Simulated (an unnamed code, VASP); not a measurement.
**Cr2B in two plane-wave programs**

Aim: how closely do two programs agree when they are given the same cell, functional and k mesh? The two relaxations start from unlike cells of this crystal (the structure described is the unnamed code's start), so only their ends are compared.

Main program and level: unnamed code; plane waves, with VASP 6.6.1 beside it; PBEsol with D3(BJ).

## Step 1: The starting structure

It takes space group I4/mcm (No. 140, tetragonal). Conventional cell: a = 5.185 Å, b = 5.185 Å, c = 4.316 Å, α = 90.00°, β = 90.00°, γ = 90.00°. Nearest to Cr lie 4 B at 2.21 Å and 3 Cr at 2.45 to 2.48 Å. B has 2 B at 2.16 Å and 8 Cr at 2.21 Å nearest. Farther neighbours are not listed.

As a file:

```xyz
6
Lattice="-2.5925 2.5925 2.1580 2.5925 -2.5925 2.1580 2.5925 2.5925 -2.1580" Properties=species:S:1:pos:R:3 pbc="T T T"
Cr    0.8659    3.4584    0.0000
Cr    1.7266    0.8659    0.0000
Cr    1.7266   -0.8659    2.1580
Cr    0.8659    1.7266    2.1580
B     0.0000    0.0000    1.0790
B     0.0000    0.0000    3.2370
```

## Step 2: VASP: relaxation of cell and atoms, PBEsol with D3(BJ)

The relaxed volume is the usual yardstick between codes: in a stiff, nearly cubic crystal its relative difference is about their pressure difference at one cell divided by the bulk modulus.

Lines of VASP's logs that name or quote its potential files are left out.

File INCAR:

```
SYSTEM = Cr2B
PREC = Accurate
ENCUT = 500
EDIFF = 1E-07
NELM = 120
ISMEAR = 0
SIGMA = 0.1
LREAL = .FALSE.
ALGO = Normal
GGA = PS
IVDW = 12
NBANDS = 33
LASPH = .TRUE.
LORBIT = 11
LWAVE = .FALSE.
LCHARG = .FALSE.
ISIF = 3
IBRION = 2
NSW = 80
EDIFFG = -0.005
GGA_COMPAT = .FALSE.
NELMIN = 4
KPAR = 2
```

File POSCAR:

```
Cr2B
1.0
   -2.5242457541      2.5242457541      2.1000587493
    2.5242457541     -2.5242457541      2.1000587493
    2.5242457541      2.5242457541     -2.1000587493
Cr B
4 2
Direct
    0.6650316422      0.1650316422      0.8300632843
    0.1650316422      0.3349683578      0.5000000000
    0.3349683578      0.8349683578      0.1699367157
    0.8349683578      0.6650316422      0.5000000000
    0.2500000000      0.2500000000      0.0000000000
    0.7500000000      0.7500000000      0.0000000000
```

File KPOINTS:

```
Automatic mesh
0
Gamma
10 10 10
0 0 0
```

Potentials, in the order of the species: Cr_pv and B (PBE family, release 64).

The run is started by

```console
> mpirun -np 2 vasp_std
```

Numbers of over 12 decimals in the logs are rounded to 6 here.

Log:

```text
[banner, memory and clock lines left out]
running    2 mpi-ranks, on    1 nodes
 distrk:  each k-point on    1 cores,    2 groups
 distr:  one band on    1 cores,    1 groups

 POSCAR found type information on POSCAR CrB
 POSCAR found :  2 types and       6 ions
|                                                                             |
|               ----> ADVICE to this user running VASP <----                  |
|                                                                             |
|     You enforced a specific xc type in the INCAR file but a different       |
|     [... a line on the potential file left out ...]
|     I HOPE YOU KNOW WHAT YOU ARE DOING!                                     |
|                                                                             |

 LDA part: xc-table for (Slater+PW92), standard interpolation
 POSCAR, INCAR and KPOINTS ok, starting setup
 FFT: planning ... GRIDC
 FFT: planning ... GRID_SOFT
 FFT: planning ... GRID
 WAVECAR not read
 entering main loop
       N       E                     dE             d eps       ncg     rms          rms(c)
DAV:   1     0.656835875851E+03    0.65684E+03   -0.29779E+04  6732   0.196E+03
DAV:   2    -0.197069036219E+02   -0.67654E+03   -0.66387E+03  6732   0.588E+02
DAV:   3    -0.692954033509E+02   -0.49588E+02   -0.48635E+02  8921   0.162E+02
DAV:   4    -0.705404188252E+02   -0.12450E+01   -0.12391E+01  8038   0.262E+01
DAV:   5    -0.705686209958E+02   -0.28202E-01   -0.28169E-01  9126   0.382E+00    0.405E+01
DAV:   6    -0.591116886021E+02    0.11457E+02   -0.14484E+02  8509   0.889E+01    0.935E+00
DAV:   7    -0.576431130323E+02    0.14686E+01   -0.11671E+01  8047   0.273E+01    0.282E+00
DAV:   8    -0.575687965401E+02    0.74316E-01   -0.45938E-01  8430   0.390E+00    0.100E+00
DAV:   9    -0.575573068578E+02    0.11490E-01   -0.25870E-02  8890   0.117E+00    0.495E-01
DAV:  10    -0.575546420215E+02    0.26648E-02   -0.38522E-03  9521   0.537E-01    0.891E-02
DAV:  11    -0.575546214671E+02    0.20554E-04   -0.49162E-04  8828   0.197E-01    0.299E-02
DAV:  12    -0.575546193045E+02    0.21626E-05   -0.22952E-05  8893   0.405E-02    0.102E-02
DAV:  13    -0.575546171812E+02    0.21232E-05   -0.38706E-06  9653   0.170E-02    0.293E-03
DAV:  14    -0.575546166433E+02    0.53792E-06   -0.30756E-07  6596   0.397E-03    0.719E-04
DAV:  15    -0.575546166797E+02   -0.36348E-07   -0.23028E-08  4404   0.138E-03
   1 F= -.59946822E+02 E0= -.59934392E+02  d E =-.599468E+02
 curvature:   0.00 expect dE= 0.000E+00 dE for cont linesearch  0.000E+00
 trial: gam= 0.00000 g(F)=  0.531E-06 g(S)=  0.490E-04 ort = 0.000E+00 (trialstep = 0.100E+01)
 search vector abs. value=  0.495E-04
 bond charge predicted
       N       E                     dE             d eps       ncg     rms          rms(c)
DAV:   1    -0.575530444791E+02    0.15722E-02   -0.18593E-02  6950   0.150E+00    0.268E-01
DAV:   2    -0.575523333494E+02    0.71113E-03   -0.81346E-03  7629   0.734E-01    0.755E-02
DAV:   3    -0.575522369353E+02    0.96414E-04   -0.61477E-04  7638   0.194E-01    0.281E-02
DAV:   4    -0.575522241253E+02    0.12810E-04   -0.57182E-05  8375   0.387E-02    0.918E-03
DAV:   5    -0.575522228921E+02    0.12332E-05   -0.14148E-05  8425   0.230E-02    0.575E-03
DAV:   6    -0.575522221343E+02    0.75775E-06   -0.35467E-06  8381   0.130E-02    0.165E-03
DAV:   7    -0.575522219580E+02    0.17632E-06   -0.12287E-07  4387   0.302E-03    0.509E-04
DAV:   8    -0.575522219237E+02    0.34322E-07   -0.52493E-08  3754   0.140E-03
   2 F= -.59946811E+02 E0= -.59934398E+02  d E =0.101064E-04
 trial-energy change:    0.000010  1 .order    0.000011   -0.000050    0.000071
 step:   0.4183(harm=  0.4113)  dis= 0.00002  next Energy=   -59.946832 (dE=-0.104E-04)
 bond charge predicted
       N       E                     dE             d eps       ncg     rms          rms(c)
DAV:   1    -0.575539107125E+02   -0.16888E-02   -0.62999E-03  6920   0.875E-01    0.155E-01
DAV:   2    -0.575536661312E+02    0.24458E-03   -0.27714E-03  7581   0.428E-01    0.441E-02
DAV:   3    -0.575536331252E+02    0.33006E-04   -0.21060E-04  7601   0.113E-01    0.164E-02
DAV:   4    -0.575536295388E+02    0.35864E-05   -0.19493E-05  8383   0.226E-02    0.536E-03
DAV:   5    -0.575536294564E+02    0.82432E-07   -0.48770E-06  7982   0.135E-02    0.334E-03
DAV:   6    -0.575536295526E+02   -0.96256E-07   -0.12143E-06  7369   0.773E-03    0.950E-04
DAV:   7    -0.575536296425E+02   -0.89897E-07   -0.44859E-08  3617   0.194E-03
   3 F= -.59946831E+02 E0= -.59934409E+02  d E =-.989171E-05
 curvature:  -0.21 expect dE=-0.112E-05 dE for cont linesearch -0.203E-07
 trial: gam= 0.15469 g(F)=  0.819E-06 g(S)=  0.463E-05 ort =-0.221E-05 (trialstep = 0.884E+00)
 search vector abs. value=  0.595E-05
 reached required accuracy - stopping structural energy minimisation
```

From OUTCAR (step 2):

```text
ion  position               nearest neighbor table
   1  0.665  0.165  0.830-   5 2.16   6 2.16   5 2.16   6 2.16   3 2.36   3 2.43   3 2.43   4 2.67
                             2 2.67   2 2.67   4 2.67   4 2.68   2 2.68   2 2.68   4 2.68
   2  0.165  0.335  0.500-   6 2.16   5 2.16   5 2.16   6 2.16   4 2.36   4 2.43   4 2.43   1 2.67
                             3 2.67   3 2.67   1 2.67   1 2.68   3 2.68   1 2.68   3 2.68
   3  0.335  0.835  0.170-   5 2.16   6 2.16   5 2.16   6 2.16   1 2.36   1 2.43   1 2.43   4 2.67
                             2 2.67   4 2.67   2 2.67   4 2.68   2 2.68   4 2.68   2 2.68
   4  0.835  0.665  0.500-   5 2.16   6 2.16   6 2.16   5 2.16   2 2.36   2 2.43   2 2.43   3 2.67
                             1 2.67   1 2.67   3 2.67   3 2.68   1 2.68   1 2.68   3 2.68
   5  0.250  0.250  0.000-   6 2.10   6 2.10   1 2.16   3 2.16   2 2.16   4 2.16   2 2.16   4 2.16
                             3 2.16   1 2.16
   6  0.750  0.750  0.000-   5 2.10   5 2.10   1 2.16   3 2.16   4 2.16   4 2.16   2 2.16   2 2.16
                             1 2.16   3 2.16

  LATTYP: Found a body centered tetragonal cell.
 ALAT       =     5.0484915082
 C/A-ratio  =     0.8319549497

 Subroutine GETGRP returns: Found 16 space group operations
 (whereof  8 operations were pure point group operations)

The static configuration has the point symmetry C_4h.
 The point group associated with its full space group is D_4h.

 Found    102 irreducible k-points:

   k-points           NKPTS =    102   k-points in BZ     NKDIM =    102   number of bands    NBANDS=     33

   dimension x,y,z NGX =    30 NGY =   30 NGZ =   30
   dimension x,y,z NGXF=    60 NGYF=   60 NGZF=   60

   ENCUT  =  500.0 eV  36.75 Ry    6.06 a.u.   7.55  7.55  7.55*2*pi/ulx,y,z

   NELECT =      54.0000    total number of electrons

 k-points in reciprocal lattice and weights: Automatic mesh
   0.00000000  0.00000000  0.00000000       0.001
   0.10000000 -0.00000000  0.00000000       0.008
   0.20000000 -0.00000000  0.00000000       0.008
   0.30000000  0.00000000  0.00000000       0.008
   0.40000000  0.00000000  0.00000000       0.008
   0.50000000  0.00000000  0.00000000       0.004
   0.10000000  0.10000000  0.00000000       0.008
   0.20000000  0.10000000  0.00000000       0.016
   0.30000000  0.10000000  0.00000000       0.016
[...]
-0.40000000 -0.40000000  0.40000000       0.002
   0.50000000  0.50000000  0.50000000       0.001

 Edisp (eV)   -2.39459

 average (electrostatic) potential at core
       1 -65.0617       2 -65.0617       3 -65.0617       4 -65.0617       5 -20.9441
       6 -20.9441

 E-fermi :  11.3607

 k-point     1 :       0.0000    0.0000    0.0000
  band No.  band energies     occupation
    ...
     23       8.6859      2.00000
     24       9.3107      2.00000
     25      10.6232      2.00000
     26      10.9163      2.00000
     27      11.2324      1.93040
     28      11.6061      0.00052
     29      11.6061      0.00052
     30      12.1516      0.00000
     31      12.7327      0.00000
     32      12.7327      0.00000
    ...

 k-point     2 :       0.1000   -0.0000    0.0000
  band No.  band energies     occupation
    ...
     23       8.7770      2.00000
     24       9.4710      2.00000
     25      10.5598      2.00000
     26      10.8124      2.00000
     27      11.2044      1.97295
     28      11.5842      0.00157
     29      11.6635      0.00002
     30      12.3016      0.00000
     31      12.6906      0.00000
     32      12.7268      0.00000
    ...

 k-point     3 :       0.2000   -0.0000    0.0000
  band No.  band energies     occupation
    ...
     23       8.8842      2.00000
     24       9.7643      2.00000
     25      10.3485      2.00000
     26      10.5429      2.00000
     27      11.1063      1.99968
     28      11.6920      0.00000
     29      11.8512      0.00000
     30      12.5203      0.00000
     31      12.6231      0.00000
     32      12.7522      0.00000
    ...

 Edisp (eV)   -2.39320

  Total       0.00010     0.00010     0.02400     0.00000     0.00000     0.00000
  in kB       0.00305     0.00305     0.71877     0.00000     0.00000     0.00000
  external pressure =        0.24 kB  Pullay stress =        0.00 kB

  energy-cutoff  :      500.00
  volume of cell :       53.50
      direct lattice vectors                 reciprocal lattice vectors
    -2.523785097  2.523785097  2.099956927     0.000000000  0.198115125  0.238100122
     2.523785097 -2.523785097  2.099956927     0.198115125  0.000000000  0.238100122
     2.523785097  2.523785097 -2.099956927     0.198115125  0.198115125  0.000000000

 POSITION                                       TOTAL-FORCE (eV/Angst)
 -----------------------------------------------------------------------------------
      0.83299      3.35677      0.00000        -0.001457     -0.001457      0.000000
      1.69080      0.83299      0.00000         0.001457     -0.001457      0.000000
      1.69080     -0.83299      2.09996         0.001457      0.001457     -0.000000
      0.83299      1.69080      2.09996        -0.001457      0.001457      0.000000
      0.00000      0.00000      1.04998         0.000000     -0.000000      0.000000
      0.00000      0.00000      3.14994        -0.000000     -0.000000      0.000000
 -----------------------------------------------------------------------------------
    total drift:                                0.000000     -0.000000      0.000000

  FREE ENERGIE OF THE ION-ELECTRON SYSTEM (eV)
  ---------------------------------------------------
  free  energy   TOTEN  =       -59.9468314746 eV

  energy  without entropy=      -59.9219863586  energy(sigma->0) =      -59.93440892

 reached required accuracy - stopping structural energy minimisation

 total charge
# of ion       s       p       d       tot
------------------------------------------
    1        0.415   6.499   4.339  11.253
    2        0.415   6.499   4.339  11.253
    3        0.415   6.499   4.339  11.253
    4        0.415   6.499   4.339  11.253
    5        0.713   1.233   0.000   1.945
    6        0.713   1.233   0.000   1.945
--------------------------------------------------
tot          3.084  28.461  17.358  48.902

[... 3 further parts left out ...]
```

CONTCAR:

```
Cr2B
   1.00000000000000
    -2.5237850965474173    2.5237850965474173    2.0999569268717959
     2.5237850965474173   -2.5237850965474173    2.0999569268717959
     2.5237850965474173    2.5237850965474173   -2.0999569268717959
  Cr              B
     4     2
Direct
     0.6650269570695690    0.1650269570695690    0.8300539140391434
     0.1650269570695690    0.3349730429304310    0.5000000000000000
     0.3349730429304310    0.8349730429304310    0.1699460859608566
     0.8349730429304310    0.6650269570695690    0.5000000000000000
     0.2500000000000000    0.2500000000000000    0.0000000000000000
     0.7500000000000000    0.7500000000000000    0.0000000000000000
```

This run has no spin polarisation, so a moment on Cr, if there is one, isn't seen. Dispersion corrections of this kind ignore metallic screening and tend to overbind metals. The run keeps the 16 symmetry operations of its start, so it cannot find a distortion of lower symmetry.

(Continued in part 2 of 2.)

[Lines on the potential files, build, host, timing and source positions are cut from VASP's logs without a mark.]

[Logs are printed without paths, hosts, clocks, repeated set-up lines and the standing remarks that a program may print on its own settings, such as how far it seeks lower states.]

[Hosts, paths, dates, database ids (printed as entryN), source tags and the programs' standing remarks are cut or masked in the printed files.]

[VASP runs that did not converge can be left out without a line of their own.]
